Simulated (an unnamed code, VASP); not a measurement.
# Cross-check of Ge (Germanium) between VASP and the unnamed code, part 2 of 3

One calculation is typed for both programs; each brings its own data sets. How far apart do they land? The structure shown is the end of the unnamed-code relaxation below.

VASP 6.6.1 and the unnamed code.

So far: Starting point; the unnamed code: relaxation, r2SCAN.

### 3. VASP: single point, r2SCAN

Level of this step: r2SCAN; plane waves and PAW (Ge_d) (VASP).

The same cell, functional, mesh and smearing now go to VASP, with its own data sets.

Lines of VASP's logs that name or quote its potential files are left out.

The input, INCAR:

```
SYSTEM = Ge
PREC = Accurate
ENCUT = 550
EDIFF = 1E-06
NELM = 120
ISMEAR = 0
SIGMA = 0.02
LREAL = .FALSE.
ALGO = Normal
METAGGA = R2SCAN
LASPH = .TRUE.
NBANDS = 20
LORBIT = 11
LWAVE = .FALSE.
LCHARG = .FALSE.
ISIF = 2
ISYM = 2
GGA_COMPAT = .FALSE.
EFERMI = MIDGAP
LMIXTAU = .TRUE.
KPAR = 2
```

The input, POSCAR:

```
Ge
1.0
    0.0000000000      2.7234439147      2.9155547441
    2.7234439147      0.0000000000      2.9155547441
    2.7234439147      2.7234439147      0.0000000000
Ge
2
Direct
    0.4999863234      0.4999863234      0.4999994905
    0.7500136766      0.7500136766      0.7500005095
```

The input, KPOINTS:

```
Points of the shifted mesh
1728
Reciprocal
 0.0416666667  0.0416666667  0.0416666667 1
 0.0416666667  0.0416666667  0.1250000000 1
 0.0416666667  0.0416666667  0.2083333333 1
 0.0416666667  0.0416666667  0.2916666667 1
 0.0416666667  0.0416666667  0.3750000000 1
 0.0416666667  0.0416666667  0.4583333333 1
 0.0416666667  0.0416666667  0.5416666667 1
 0.0416666667  0.0416666667  0.6250000000 1
 0.0416666667  0.0416666667  0.7083333333 1
 0.0416666667  0.0416666667  0.7916666667 1
 0.0416666667  0.0416666667  0.8750000000 1
 0.0416666667  0.0416666667  0.9583333333 1
 0.0416666667  0.1250000000  0.0416666667 1
 0.0416666667  0.1250000000  0.1250000000 1
 0.0416666667  0.1250000000  0.2083333333 1
 0.0416666667  0.1250000000  0.2916666667 1
 0.0416666667  0.1250000000  0.3750000000 1
 0.0416666667  0.1250000000  0.4583333333 1
 0.0416666667  0.1250000000  0.5416666667 1
 0.0416666667  0.1250000000  0.6250000000 1
 0.0416666667  0.1250000000  0.7083333333 1
 0.0416666667  0.1250000000  0.7916666667 1
 0.0416666667  0.1250000000  0.8750000000 1
 0.0416666667  0.1250000000  0.9583333333 1
 0.0416666667  0.2083333333  0.0416666667 1
 0.0416666667  0.2083333333  0.1250000000 1
 0.0416666667  0.2083333333  0.2083333333 1
 0.0416666667  0.2083333333  0.2916666667 1
 0.0416666667  0.2083333333  0.3750000000 1
 0.0416666667  0.2083333333  0.4583333333 1
 0.0416666667  0.2083333333  0.5416666667 1
 0.0416666667  0.2083333333  0.6250000000 1
 0.0416666667  0.2083333333  0.7083333333 1
 0.0416666667  0.2083333333  0.7916666667 1
 0.0416666667  0.2083333333  0.8750000000 1
 0.0416666667  0.2083333333  0.9583333333 1
 0.0416666667  0.2916666667  0.0416666667 1
 0.0416666667  0.2916666667  0.1250000000 1
 0.0416666667  0.2916666667  0.2083333333 1
 0.0416666667  0.2916666667  0.2916666667 1
 0.0416666667  0.2916666667  0.3750000000 1
 0.0416666667  0.2916666667  0.4583333333 1
 0.0416666667  0.2916666667  0.5416666667 1
 0.0416666667  0.2916666667  0.6250000000 1
 0.0416666667  0.2916666667  0.7083333333 1
 0.0416666667  0.2916666667  0.7916666667 1
 0.0416666667  0.2916666667  0.8750000000 1
 0.0416666667  0.2916666667  0.9583333333 1
 0.0416666667  0.3750000000  0.0416666667 1
 0.0416666667  0.3750000000  0.1250000000 1
 0.0416666667  0.3750000000  0.2083333333 1
 0.0416666667  0.3750000000  0.2916666667 1
 0.0416666667  0.3750000000  0.3750000000 1
 0.0416666667  0.3750000000  0.4583333333 1
 0.0416666667  0.3750000000  0.5416666667 1
 0.0416666667  0.3750000000  0.6250000000 1
 0.0416666667  0.3750000000  0.7083333333 1
 0.0416666667  0.3750000000  0.7916666667 1
 0.0416666667  0.3750000000  0.8750000000 1
 0.0416666667  0.3750000000  0.9583333333 1
 0.0416666667  0.4583333333  0.0416666667 1
 0.0416666667  0.4583333333  0.1250000000 1
 0.0416666667  0.4583333333  0.2083333333 1
 0.0416666667  0.4583333333  0.2916666667 1
 0.0416666667  0.4583333333  0.3750000000 1
 0.0416666667  0.4583333333  0.4583333333 1
 0.0416666667  0.4583333333  0.5416666667 1
 0.0416666667  0.4583333333  0.6250000000 1
 0.0416666667  0.4583333333  0.7083333333 1
 0.0416666667  0.4583333333  0.7916666667 1
 0.0416666667  0.4583333333  0.8750000000 1
 0.0416666667  0.4583333333  0.9583333333 1
 0.0416666667  0.5416666667  0.0416666667 1
 0.0416666667  0.5416666667  0.1250000000 1
 0.0416666667  0.5416666667  0.2083333333 1
 0.0416666667  0.5416666667  0.2916666667 1
 0.0416666667  0.5416666667  0.3750000000 1
 0.0416666667  0.5416666667  0.4583333333 1
 0.0416666667  0.5416666667  0.5416666667 1
 0.0416666667  0.5416666667  0.6250000000 1
 0.0416666667  0.5416666667  0.7083333333 1
 0.0416666667  0.5416666667  0.7916666667 1
 0.0416666667  0.5416666667  0.8750000000 1
 0.0416666667  0.5416666667  0.9583333333 1
 0.0416666667  0.6250000000  0.0416666667 1
 0.0416666667  0.6250000000  0.1250000000 1
 0.0416666667  0.6250000000  0.2083333333 1
 0.0416666667  0.6250000000  0.2916666667 1
 0.0416666667  0.6250000000  0.3750000000 1
 0.0416666667  0.6250000000  0.4583333333 1
 0.0416666667  0.6250000000  0.5416666667 1
 0.0416666667  0.6250000000  0.6250000000 1
 0.0416666667  0.6250000000  0.7083333333 1
 0.0416666667  0.6250000000  0.7916666667 1
 0.0416666667  0.6250000000  0.8750000000 1
 0.0416666667  0.6250000000  0.9583333333 1
 0.0416666667  0.7083333333  0.0416666667 1
 0.0416666667  0.7083333333  0.1250000000 1
 0.0416666667  0.7083333333  0.2083333333 1
 0.0416666667  0.7083333333  0.2916666667 1
 0.0416666667  0.7083333333  0.3750000000 1
 0.0416666667  0.7083333333  0.4583333333 1
 0.0416666667  0.7083333333  0.5416666667 1
 0.0416666667  0.7083333333  0.6250000000 1
 0.0416666667  0.7083333333  0.7083333333 1
 0.0416666667  0.7083333333  0.7916666667 1
 0.0416666667  0.7083333333  0.8750000000 1
 0.0416666667  0.7083333333  0.9583333333 1
 0.0416666667  0.7916666667  0.0416666667 1
 0.0416666667  0.7916666667  0.1250000000 1
 0.0416666667  0.7916666667  0.2083333333 1
 0.0416666667  0.7916666667  0.2916666667 1
[... 1390 lines left out ...]
 0.8750000000  0.4583333333  0.1250000000 1
 0.8750000000  0.4583333333  0.2083333333 1
 0.8750000000  0.4583333333  0.2916666667 1
 0.8750000000  0.4583333333  0.3750000000 1
 0.8750000000  0.4583333333  0.4583333333 1
 0.8750000000  0.4583333333  0.5416666667 1
 0.8750000000  0.4583333333  0.6250000000 1
 0.8750000000  0.4583333333  0.7083333333 1
 0.8750000000  0.4583333333  0.7916666667 1
 0.8750000000  0.4583333333  0.8750000000 1
 0.8750000000  0.4583333333  0.9583333333 1
 0.8750000000  0.5416666667  0.0416666667 1
 0.8750000000  0.5416666667  0.1250000000 1
 0.8750000000  0.5416666667  0.2083333333 1
 0.8750000000  0.5416666667  0.2916666667 1
 0.8750000000  0.5416666667  0.3750000000 1
 0.8750000000  0.5416666667  0.4583333333 1
 0.8750000000  0.5416666667  0.5416666667 1
 0.8750000000  0.5416666667  0.6250000000 1
 0.8750000000  0.5416666667  0.7083333333 1
 0.8750000000  0.5416666667  0.7916666667 1
 0.8750000000  0.5416666667  0.8750000000 1
 0.8750000000  0.5416666667  0.9583333333 1
 0.8750000000  0.6250000000  0.0416666667 1
 0.8750000000  0.6250000000  0.1250000000 1
 0.8750000000  0.6250000000  0.2083333333 1
 0.8750000000  0.6250000000  0.2916666667 1
 0.8750000000  0.6250000000  0.3750000000 1
 0.8750000000  0.6250000000  0.4583333333 1
 0.8750000000  0.6250000000  0.5416666667 1
 0.8750000000  0.6250000000  0.6250000000 1
 0.8750000000  0.6250000000  0.7083333333 1
 0.8750000000  0.6250000000  0.7916666667 1
 0.8750000000  0.6250000000  0.8750000000 1
 0.8750000000  0.6250000000  0.9583333333 1
 0.8750000000  0.7083333333  0.0416666667 1
 0.8750000000  0.7083333333  0.1250000000 1
 0.8750000000  0.7083333333  0.2083333333 1
 0.8750000000  0.7083333333  0.2916666667 1
 0.8750000000  0.7083333333  0.3750000000 1
 0.8750000000  0.7083333333  0.4583333333 1
 0.8750000000  0.7083333333  0.5416666667 1
 0.8750000000  0.7083333333  0.6250000000 1
 0.8750000000  0.7083333333  0.7083333333 1
 0.8750000000  0.7083333333  0.7916666667 1
 0.8750000000  0.7083333333  0.8750000000 1
 0.8750000000  0.7083333333  0.9583333333 1
 0.8750000000  0.7916666667  0.0416666667 1
 0.8750000000  0.7916666667  0.1250000000 1
 0.8750000000  0.7916666667  0.2083333333 1
 0.8750000000  0.7916666667  0.2916666667 1
 0.8750000000  0.7916666667  0.3750000000 1
 0.8750000000  0.7916666667  0.4583333333 1
 0.8750000000  0.7916666667  0.5416666667 1
 0.8750000000  0.7916666667  0.6250000000 1
 0.8750000000  0.7916666667  0.7083333333 1
 0.8750000000  0.7916666667  0.7916666667 1
 0.8750000000  0.7916666667  0.8750000000 1
 0.8750000000  0.7916666667  0.9583333333 1
 0.8750000000  0.8750000000  0.0416666667 1
 0.8750000000  0.8750000000  0.1250000000 1
 0.8750000000  0.8750000000  0.2083333333 1
 0.8750000000  0.8750000000  0.2916666667 1
 0.8750000000  0.8750000000  0.3750000000 1
 0.8750000000  0.8750000000  0.4583333333 1
 0.8750000000  0.8750000000  0.5416666667 1
 0.8750000000  0.8750000000  0.6250000000 1
 0.8750000000  0.8750000000  0.7083333333 1
 0.8750000000  0.8750000000  0.7916666667 1
 0.8750000000  0.8750000000  0.8750000000 1
 0.8750000000  0.8750000000  0.9583333333 1
 0.8750000000  0.9583333333  0.0416666667 1
 0.8750000000  0.9583333333  0.1250000000 1
 0.8750000000  0.9583333333  0.2083333333 1
 0.8750000000  0.9583333333  0.2916666667 1
 0.8750000000  0.9583333333  0.3750000000 1
 0.8750000000  0.9583333333  0.4583333333 1
 0.8750000000  0.9583333333  0.5416666667 1
 0.8750000000  0.9583333333  0.6250000000 1
 0.8750000000  0.9583333333  0.7083333333 1
 0.8750000000  0.9583333333  0.7916666667 1
 0.8750000000  0.9583333333  0.8750000000 1
 0.8750000000  0.9583333333  0.9583333333 1
 0.9583333333  0.0416666667  0.0416666667 1
 0.9583333333  0.0416666667  0.1250000000 1
 0.9583333333  0.0416666667  0.2083333333 1
 0.9583333333  0.0416666667  0.2916666667 1
 0.9583333333  0.0416666667  0.3750000000 1
 0.9583333333  0.0416666667  0.4583333333 1
 0.9583333333  0.0416666667  0.5416666667 1
 0.9583333333  0.0416666667  0.6250000000 1
 0.9583333333  0.0416666667  0.7083333333 1
 0.9583333333  0.0416666667  0.7916666667 1
 0.9583333333  0.0416666667  0.8750000000 1
 0.9583333333  0.0416666667  0.9583333333 1
 0.9583333333  0.1250000000  0.0416666667 1
 0.9583333333  0.1250000000  0.1250000000 1
 0.9583333333  0.1250000000  0.2083333333 1
 0.9583333333  0.1250000000  0.2916666667 1
 0.9583333333  0.1250000000  0.3750000000 1
 0.9583333333  0.1250000000  0.4583333333 1
 0.9583333333  0.1250000000  0.5416666667 1
 0.9583333333  0.1250000000  0.6250000000 1
 0.9583333333  0.1250000000  0.7083333333 1
 0.9583333333  0.1250000000  0.7916666667 1
 0.9583333333  0.1250000000  0.8750000000 1
 0.9583333333  0.1250000000  0.9583333333 1
 0.9583333333  0.2083333333  0.0416666667 1
 0.9583333333  0.2083333333  0.1250000000 1
 0.9583333333  0.2083333333  0.2083333333 1
 0.9583333333  0.2083333333  0.2916666667 1
 0.9583333333  0.2083333333  0.3750000000 1
 0.9583333333  0.2083333333  0.4583333333 1
 0.9583333333  0.2083333333  0.5416666667 1
 0.9583333333  0.2083333333  0.6250000000 1
 0.9583333333  0.2083333333  0.7083333333 1
 0.9583333333  0.2083333333  0.7916666667 1
 0.9583333333  0.2083333333  0.8750000000 1
 0.9583333333  0.2083333333  0.9583333333 1
 0.9583333333  0.2916666667  0.0416666667 1
 0.9583333333  0.2916666667  0.1250000000 1
 0.9583333333  0.2916666667  0.2083333333 1
 0.9583333333  0.2916666667  0.2916666667 1
 0.9583333333  0.2916666667  0.3750000000 1
 0.9583333333  0.2916666667  0.4583333333 1
 0.9583333333  0.2916666667  0.5416666667 1
 0.9583333333  0.2916666667  0.6250000000 1
 0.9583333333  0.2916666667  0.7083333333 1
 0.9583333333  0.2916666667  0.7916666667 1
 0.9583333333  0.2916666667  0.8750000000 1
 0.9583333333  0.2916666667  0.9583333333 1
 0.9583333333  0.3750000000  0.0416666667 1
 0.9583333333  0.3750000000  0.1250000000 1
 0.9583333333  0.3750000000  0.2083333333 1
 0.9583333333  0.3750000000  0.2916666667 1
 0.9583333333  0.3750000000  0.3750000000 1
 0.9583333333  0.3750000000  0.4583333333 1
 0.9583333333  0.3750000000  0.5416666667 1
 0.9583333333  0.3750000000  0.6250000000 1
 0.9583333333  0.3750000000  0.7083333333 1
 0.9583333333  0.3750000000  0.7916666667 1
 0.9583333333  0.3750000000  0.8750000000 1
 0.9583333333  0.3750000000  0.9583333333 1
 0.9583333333  0.4583333333  0.0416666667 1
 0.9583333333  0.4583333333  0.1250000000 1
 0.9583333333  0.4583333333  0.2083333333 1
 0.9583333333  0.4583333333  0.2916666667 1
 0.9583333333  0.4583333333  0.3750000000 1
 0.9583333333  0.4583333333  0.4583333333 1
 0.9583333333  0.4583333333  0.5416666667 1
 0.9583333333  0.4583333333  0.6250000000 1
 0.9583333333  0.4583333333  0.7083333333 1
 0.9583333333  0.4583333333  0.7916666667 1
 0.9583333333  0.4583333333  0.8750000000 1
 0.9583333333  0.4583333333  0.9583333333 1
 0.9583333333  0.5416666667  0.0416666667 1
 0.9583333333  0.5416666667  0.1250000000 1
 0.9583333333  0.5416666667  0.2083333333 1
 0.9583333333  0.5416666667  0.2916666667 1
 0.9583333333  0.5416666667  0.3750000000 1
 0.9583333333  0.5416666667  0.4583333333 1
 0.9583333333  0.5416666667  0.5416666667 1
 0.9583333333  0.5416666667  0.6250000000 1
 0.9583333333  0.5416666667  0.7083333333 1
 0.9583333333  0.5416666667  0.7916666667 1
 0.9583333333  0.5416666667  0.8750000000 1
 0.9583333333  0.5416666667  0.9583333333 1
 0.9583333333  0.6250000000  0.0416666667 1
 0.9583333333  0.6250000000  0.1250000000 1
 0.9583333333  0.6250000000  0.2083333333 1
 0.9583333333  0.6250000000  0.2916666667 1
 0.9583333333  0.6250000000  0.3750000000 1
 0.9583333333  0.6250000000  0.4583333333 1
 0.9583333333  0.6250000000  0.5416666667 1
 0.9583333333  0.6250000000  0.6250000000 1
 0.9583333333  0.6250000000  0.7083333333 1
 0.9583333333  0.6250000000  0.7916666667 1
 0.9583333333  0.6250000000  0.8750000000 1
 0.9583333333  0.6250000000  0.9583333333 1
 0.9583333333  0.7083333333  0.0416666667 1
 0.9583333333  0.7083333333  0.1250000000 1
 0.9583333333  0.7083333333  0.2083333333 1
 0.9583333333  0.7083333333  0.2916666667 1
 0.9583333333  0.7083333333  0.3750000000 1
 0.9583333333  0.7083333333  0.4583333333 1
 0.9583333333  0.7083333333  0.5416666667 1
 0.9583333333  0.7083333333  0.6250000000 1
 0.9583333333  0.7083333333  0.7083333333 1
 0.9583333333  0.7083333333  0.7916666667 1
 0.9583333333  0.7083333333  0.8750000000 1
 0.9583333333  0.7083333333  0.9583333333 1
 0.9583333333  0.7916666667  0.0416666667 1
 0.9583333333  0.7916666667  0.1250000000 1
 0.9583333333  0.7916666667  0.2083333333 1
 0.9583333333  0.7916666667  0.2916666667 1
 0.9583333333  0.7916666667  0.3750000000 1
 0.9583333333  0.7916666667  0.4583333333 1
 0.9583333333  0.7916666667  0.5416666667 1
 0.9583333333  0.7916666667  0.6250000000 1
 0.9583333333  0.7916666667  0.7083333333 1
 0.9583333333  0.7916666667  0.7916666667 1
 0.9583333333  0.7916666667  0.8750000000 1
 0.9583333333  0.7916666667  0.9583333333 1
 0.9583333333  0.8750000000  0.0416666667 1
 0.9583333333  0.8750000000  0.1250000000 1
 0.9583333333  0.8750000000  0.2083333333 1
 0.9583333333  0.8750000000  0.2916666667 1
 0.9583333333  0.8750000000  0.3750000000 1
 0.9583333333  0.8750000000  0.4583333333 1
 0.9583333333  0.8750000000  0.5416666667 1
 0.9583333333  0.8750000000  0.6250000000 1
 0.9583333333  0.8750000000  0.7083333333 1
 0.9583333333  0.8750000000  0.7916666667 1
 0.9583333333  0.8750000000  0.8750000000 1
 0.9583333333  0.8750000000  0.9583333333 1
 0.9583333333  0.9583333333  0.0416666667 1
 0.9583333333  0.9583333333  0.1250000000 1
 0.9583333333  0.9583333333  0.2083333333 1
 0.9583333333  0.9583333333  0.2916666667 1
 0.9583333333  0.9583333333  0.3750000000 1
 0.9583333333  0.9583333333  0.4583333333 1
 0.9583333333  0.9583333333  0.5416666667 1
 0.9583333333  0.9583333333  0.6250000000 1
 0.9583333333  0.9583333333  0.7083333333 1
 0.9583333333  0.9583333333  0.7916666667 1
 0.9583333333  0.9583333333  0.8750000000 1
 0.9583333333  0.9583333333  0.9583333333 1
```

PAW data sets: Ge_d (PBE family, release 64).

On the command line:

```console
> mpirun -np 2 vasp_std
```

The log of the run:

```text
[banner, memory and clock lines left out]
running    2 mpi-ranks, on    1 nodes
 distrk:  each k-point on    1 cores,    2 groups
 distr:  one band on    1 cores,    1 groups

 POSCAR found type information on POSCAR Ge
 POSCAR found :  1 types and       2 ions
|                                                                             |
|               ----> ADVICE to this user running VASP <----                  |
|                                                                             |
|     You enforced a specific xc type in the INCAR file but a different       |
|     [... a line on the potential file left out ...]
|     I HOPE YOU KNOW WHAT YOU ARE DOING!                                     |
|                                                                             |

 LDA part: xc-table for (None), standard interpolation
 POSCAR, INCAR and KPOINTS ok, starting setup
 FFT: planning ... GRIDC
 FFT: planning ... GRID_SOFT
 FFT: planning ... GRID
 WAVECAR not read
 entering main loop
       N       E                     dE             d eps       ncg     rms          rms(c)
DAV:   1     0.171727369004E+03    0.17173E+03   -0.15726E+04 74468   0.413E+03
DAV:   2    -0.341046759944E+01   -0.17514E+03   -0.17024E+03 69212   0.629E+02
DAV:   3    -0.294936322626E+02   -0.26083E+02   -0.25872E+02 77528   0.152E+02
DAV:   4    -0.303423612372E+02   -0.84873E+00   -0.84801E+00 78588   0.321E+01
DAV:   5    -0.303566309496E+02   -0.14270E-01   -0.14269E-01 77028   0.451E+00    0.355E+00
DAV:   6    -0.276789970454E+02    0.26776E+01   -0.35312E-01 79308   0.106E+01    0.206E+00
DAV:   7    -0.280383472593E+02   -0.35935E+00   -0.34626E-01 92456   0.889E+00    0.351E-01
DAV:   8    -0.276743757253E+02    0.36397E+00   -0.10583E-01 87112   0.499E+00    0.133E-01
DAV:   9    -0.275553491017E+02    0.11903E+00   -0.65059E-02 69136   0.165E+00    0.728E-02
DAV:  10    -0.275796527383E+02   -0.24304E-01   -0.97907E-03 71356   0.151E+00    0.528E-02
DAV:  11    -0.276723927120E+02   -0.92740E-01   -0.34614E-02 69132   0.102E+00    0.297E-02
DAV:  12    -0.276727228626E+02   -0.33015E-03   -0.44988E-04 80628   0.167E-01    0.265E-02
DAV:  13    -0.276727981239E+02   -0.75261E-04   -0.80953E-06 87000   0.399E-02    0.237E-02
DAV:  14    -0.276730963806E+02   -0.29826E-03   -0.19439E-04 70784   0.203E-01    0.579E-03
DAV:  15    -0.276731147782E+02   -0.18398E-04   -0.50978E-05 77432   0.813E-02    0.656E-03
DAV:  16    -0.276731149038E+02   -0.12565E-06   -0.17477E-06 61956   0.144E-02
   1 F= -.27673115E+02 E0= -.27673115E+02  d E =-.117048E-36
```

[end of part 2 of 3]

[Lines on the potential files, build, host, timing and source positions are cut from VASP's logs without a mark.]

[Logs are printed without paths, hosts, clocks, repeated set-up lines and the standing remarks that a program may print on its own settings, such as how far it seeks lower states.]

[Hosts, paths, dates, database ids (printed as entryN), source tags and the programs' standing remarks are cut or masked in the printed files.]

[VASP runs that did not converge can be left out without a line of their own.]
